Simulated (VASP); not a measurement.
# Al2O3: NMR shieldings, part 2 of 8

Aim: NMR shielding tensors and field gradients of Al2O3. The cell has space group Cmc2_1, a computed entry that need not be the common form of this compound. The start is a computed cell from the Materials Project.

VASP 6.6.1, plane waves and PAW; the level of theory is named at each step.

So far. Step 2 (Relaxation): At LDA, with these data sets, the largest force is down to 0.0064 eV/Å.

## (3) Ground state

Level of this step: LDA; plane waves and PAW (Al, O) (VASP).

A ground-state run shows first whether the cell has a gap, which the next steps need; its size sets how fine their mesh has to be.

INCAR

```
SYSTEM = Al2O3
PREC = Accurate
ENCUT = 520
EDIFF = 1E-07
NELM = 100
ISMEAR = 0
SIGMA = 0.01
LREAL = .FALSE.
ALGO = Normal
GGA = CA
NBANDS = 34
LORBIT = 11
LWAVE = .FALSE.
LCHARG = .FALSE.
KPAR = 4
```

POSCAR

```
Al2O3
1.0
    4.8355584300     -2.7521685300      0.0000000000
    4.8355584300      2.7521685300      0.0000000000
    0.0000000000      0.0000000000      4.9245329300
Al O
4 6
Direct
    0.0083185832      0.3284072891      0.9312943524
    0.6715927109      0.9916814168      0.9312943524
    0.3284072891      0.0083185832      0.4312943524
    0.9916814168      0.6715927109      0.4312943524
    0.2153714547      0.7846285453      0.4890611607
    0.1034459571      0.3414998254      0.5880450672
    0.6585001746      0.8965540429      0.5880450672
    0.3414998254      0.1034459571      0.0880450672
    0.8965540429      0.6585001746      0.0880450672
    0.7846285453      0.2153714547      0.9890611607
```

KPOINTS

```
Automatic mesh
0
Gamma
5 5 5
0 0 0
```

The projector-augmented-wave data sets are Al and O (PBE family, release 64).

Command:

```
$ mpirun -np 4 vasp_std
```

What it wrote:

```text
[banner, memory and clock lines left out]
running    4 mpi-ranks, on    1 nodes
 distrk:  each k-point on    1 cores,    4 groups
 distr:  one band on    1 cores,    1 groups

 POSCAR found type information on POSCAR AlO
 POSCAR found :  2 types and      10 ions
 [... a notice as in an earlier step ...]

 LDA part: xc-table for (Slater(with rela. corr.)+CA(PZ))
 , standard interpolation
 POSCAR, INCAR and KPOINTS ok, starting setup
 FFT: planning ... GRIDC
 FFT: planning ... GRID_SOFT
 FFT: planning ... GRID
 WAVECAR not read
 entering main loop
       N       E                     dE             d eps       ncg     rms          rms(c)
DAV:   1     0.252257232499E+03    0.25226E+03   -0.23953E+04  1836   0.128E+03
DAV:   2    -0.720645291352E+02   -0.32432E+03   -0.31354E+03  2368   0.283E+02
DAV:   3    -0.922762186604E+02   -0.20212E+02   -0.20125E+02  2336   0.761E+01
DAV:   4    -0.925068388270E+02   -0.23062E+00   -0.23045E+00  2216   0.916E+00
DAV:   5    -0.925105519339E+02   -0.37131E-02   -0.37119E-02  2300   0.115E+00    0.191E+01
DAV:   6    -0.817123507803E+02    0.10798E+02   -0.42692E+01  2184   0.335E+01    0.673E+00
DAV:   7    -0.814985797997E+02    0.21377E+00   -0.95704E-01  2056   0.513E+00    0.359E+00
DAV:   8    -0.813510855385E+02    0.14749E+00   -0.15921E-01  2338   0.287E+00    0.692E-01
DAV:   9    -0.813461424340E+02    0.49431E-02   -0.21458E-02  2376   0.873E-01    0.334E-01
DAV:  10    -0.813464955142E+02   -0.35308E-03   -0.13640E-03  2032   0.226E-01    0.239E-01
DAV:  11    -0.813468823990E+02   -0.38688E-03   -0.88886E-04  2060   0.191E-01    0.433E-02
DAV:  12    -0.813468670584E+02    0.15341E-04   -0.14979E-04  2230   0.801E-02    0.117E-02
DAV:  13    -0.813468703937E+02   -0.33353E-05   -0.35555E-05  2020   0.333E-02    0.870E-03
DAV:  14    -0.813468700017E+02    0.39202E-06   -0.69730E-06  2240   0.187E-02    0.245E-03
DAV:  15    -0.813468700292E+02   -0.27479E-07   -0.85725E-07  2226   0.545E-03
   1 F= -.81346870E+02 E0= -.81346870E+02  d E =-.130685E-77
```

Elapsed: 34 s, on 4 MPI ranks of AMD EPYC 7R43, shared host; peak memory 0.84 GiB.

From OUTCAR (step 3):

```text
 Found     27 irreducible k-points:

   k-points           NKPTS =     27   k-points in BZ     NKDIM =     27   number of bands    NBANDS=     34

   NELECT =      48.0000    total number of electrons

 E-fermi :   1.4744

 k-point     1 :       0.0000    0.0000    0.0000
  band No.  band energies     occupation
    ...
     20      -0.1106      2.00000
     21       0.4269      2.00000
     22       0.8427      2.00000
     23       1.3016      2.00000
     24       1.3443      2.00000
     25       5.5108      0.00000
     26       9.6839      0.00000
     27       9.9645      0.00000
     28      10.2274      0.00000
     29      10.3253      0.00000
    ...

 k-point     2 :       0.2000    0.0000    0.0000
  band No.  band energies     occupation
    ...
     20      -0.1861      2.00000
     21       0.5009      2.00000
     22       0.8561      2.00000
     23       1.1850      2.00000
     24       1.3073      2.00000
     25       6.0385      0.00000
     26       9.5967      0.00000
     27       9.7017      0.00000
     28      10.1538      0.00000
     29      10.4540      0.00000
    ...

  Total       -0.4849895     -0.6526763     -0.7939578      0.0000000      0.0000000      0.0000000
  in kB       -5.9282466     -7.9779575     -9.7049047      0.0000000      0.0000000      0.0000000
  external PRESSURE =      -7.8703696 kB  Pullay stress =       0.0000000 kB

 POSITION                                       TOTAL-FORCE (eV/Angst)
 -----------------------------------------------------------------------------------
      1.62826      0.88094      4.58619        -0.005122      0.003035     -0.002733
      8.04286      0.88094      4.58619         0.005122      0.003035     -0.002733
      1.62826     -0.88094      2.12392        -0.005122     -0.003035     -0.002733
      8.04286     -0.88094      2.12392         0.005122     -0.003035     -0.002733
      4.83556      1.56669      2.40840        -0.000000      0.004876     -0.001508
      2.15156      0.65516      2.89585        -0.002830     -0.001565      0.003487
      7.51956      0.65516      2.89585         0.002830     -0.001565      0.003487
      2.15156     -0.65516      0.43358        -0.002830      0.001565      0.003487
      7.51956     -0.65516      0.43358         0.002830      0.001565      0.003487
      4.83556     -1.56669      4.87066        -0.000000     -0.004876     -0.001508
 -----------------------------------------------------------------------------------
    total drift:                               -0.000000     -0.000000      0.002061

  FREE ENERGIE OF THE ION-ELECTRON SYSTEM (eV)
  ---------------------------------------------------
  free  energy   TOTEN  =       -81.3468700292 eV

  energy  without entropy=      -81.3468700292  energy(sigma->0) =      -81.34687003

 total charge
# of ion       s       p       d       tot
------------------------------------------
    1        0.347   0.458   0.000   0.805
    2        0.347   0.458   0.000   0.805
    3        0.347   0.458   0.000   0.805
    4        0.347   0.458   0.000   0.805
    5        1.538   3.596   0.000   5.133
    6        1.533   3.634   0.000   5.166
    7        1.533   3.634   0.000   5.166
    8        1.533   3.634   0.000   5.166
    9        1.533   3.634   0.000   5.166
   10        1.538   3.596   0.000   5.133
--------------------------------------------------
tot         10.593  23.558   0.000  34.151

[... 6 parts as in an earlier step ...]

[... 7 further parts left out ...]
```

The gap is read on the k-mesh alone, so it is an upper bound where the band edges lie off the mesh.

Numbers from this step:

```yaml
fermi_energy: 1.474 eV
pressure: -0.7870 GPa
gap_on_the_k_mesh: 4.166 eV
least_direct_gap_on_the_k_mesh: 4.166 eV
```

The cell has a gap of 4.17 eV on this mesh.

[end of part 2 of 8]

[Lines on the potential files, build, host, timing and source positions are cut from VASP's logs without a mark.]

[Logs are printed without paths, hosts, clocks, repeated set-up lines and the standing remarks that a program may print on its own settings, such as how far it seeks lower states.]

[Hosts, paths, dates, database ids (printed as entryN), source tags and the programs' standing remarks are cut or masked in the printed files.]
